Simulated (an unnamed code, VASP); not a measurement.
Two plane-wave programs on ZnPt3

INCAR

```
PREC     = Accurate       # precision mode
ENCUT    = 520            # plane-wave cutoff, eV
EDIFF    = 1E-6           # SCF threshold, eV
ISMEAR   = 0              # smearing method
SIGMA    = 0.15           # smearing width, eV
LREAL    = False          # projectors in reciprocal space
LASPH    = True           # aspherical terms in the spheres
NELM     = 100            # most SCF steps
ALGO     = Fast           # electronic algorithm
ISIF     = 2              # what is computed and relaxed
LWAVE    = False          # write WAVECAR
LCHARG   = False          # write CHGCAR
GGA      = PS             # functional
NBANDS   = 29             # bands
```

The input KPOINTS:

```
regular mesh
0
Gamma
  12 12 12
```

POSCAR

```
ZnPt3
1.0
    3.8021947684      0.0000000000      0.0000000000
    0.0000000000      3.8021947684      0.0000000000
    0.0000000000      0.0000000000      3.7018168265
Zn Pt
1 3
Direct
    0.0000000000      0.0000000000      0.0000000000
    0.0000000000      0.5000000000      0.5000000000
    0.5000000000      0.0000000000      0.5000000000
    0.5000000000      0.5000000000      0.0000000000
```

Input for the unnamed code:

```yaml
crystal:
  lattice:
    - [3.8021947684, 0.0, 0.0]
    - [0.0, 3.8021947684, 0.0]
    - [0.0, 0.0, 3.7018168265]
  atoms:
    - { symbol: Zn, position: [0.0, 0.0, 0.0] }
    - { symbol: Pt, position: [0.0, 0.5, 0.5] }
    - { symbol: Pt, position: [0.5, 0.0, 0.5] }
    - { symbol: Pt, position: [0.5, 0.5, 0.0] }
basis:
  ecutwfc: 520.0
kpoints:
  mp_grid: { grid: [12, 12, 12] }
hamiltonian:
  xc: pbesol
scf:
  occupations: { method: gaussian, width: 0.15 }
output:
  forces: true
  stress: true
  eigenvalues: true
```

Alike in both runs: task single point; functional PBEsol; k mesh 12 × 12 × 12; occupations gaussian, width 0.15 eV; no spin polarisation.

|  | VASP | unnamed code |
| --- | --- | --- |
| version | VASP 6.6.1 | unnamed code |
| potentials or method | VASP PAW PBE potentials, release 64 (Zn, Pt), cutoff 520 eV | scalar-relativistic, plane waves, PAW |
| valence electrons in the cell | 42 | 66 |

```csv
,VASP,unnamed code,unnamed code less VASP
gap on the k mesh at the Fermi level (eV),none,none,-
pressure (GPa),25.9,25.6,-0.21
"traceless stress, the component that is largest in VASP (GPa)",2.39,2.38,-0.005
```

VASP's potentials were made for PBE, not for PBEsol. A gap of «none» marks a metal or a gap that the smearing closes. VASP's potentials hold 42 valence electrons a cell and the unnamed code's 66, so a difference there can come from the potentials and not from the codes.

Neither program's run includes spin-orbit coupling.

Time and hardware:

- unnamed code: 11 s of wall time on 2 threads of an Arm Neoverse V2, started by `dft run input.yaml --threads 2 --pin off --max-ram 4096MiB --backend cpu --events-out ev --progress --plain --runs-dir out`.

Each time is that of a single run on a shared host, so it is rough. A time includes anything else that the run computed. The unnamed code was a development build.
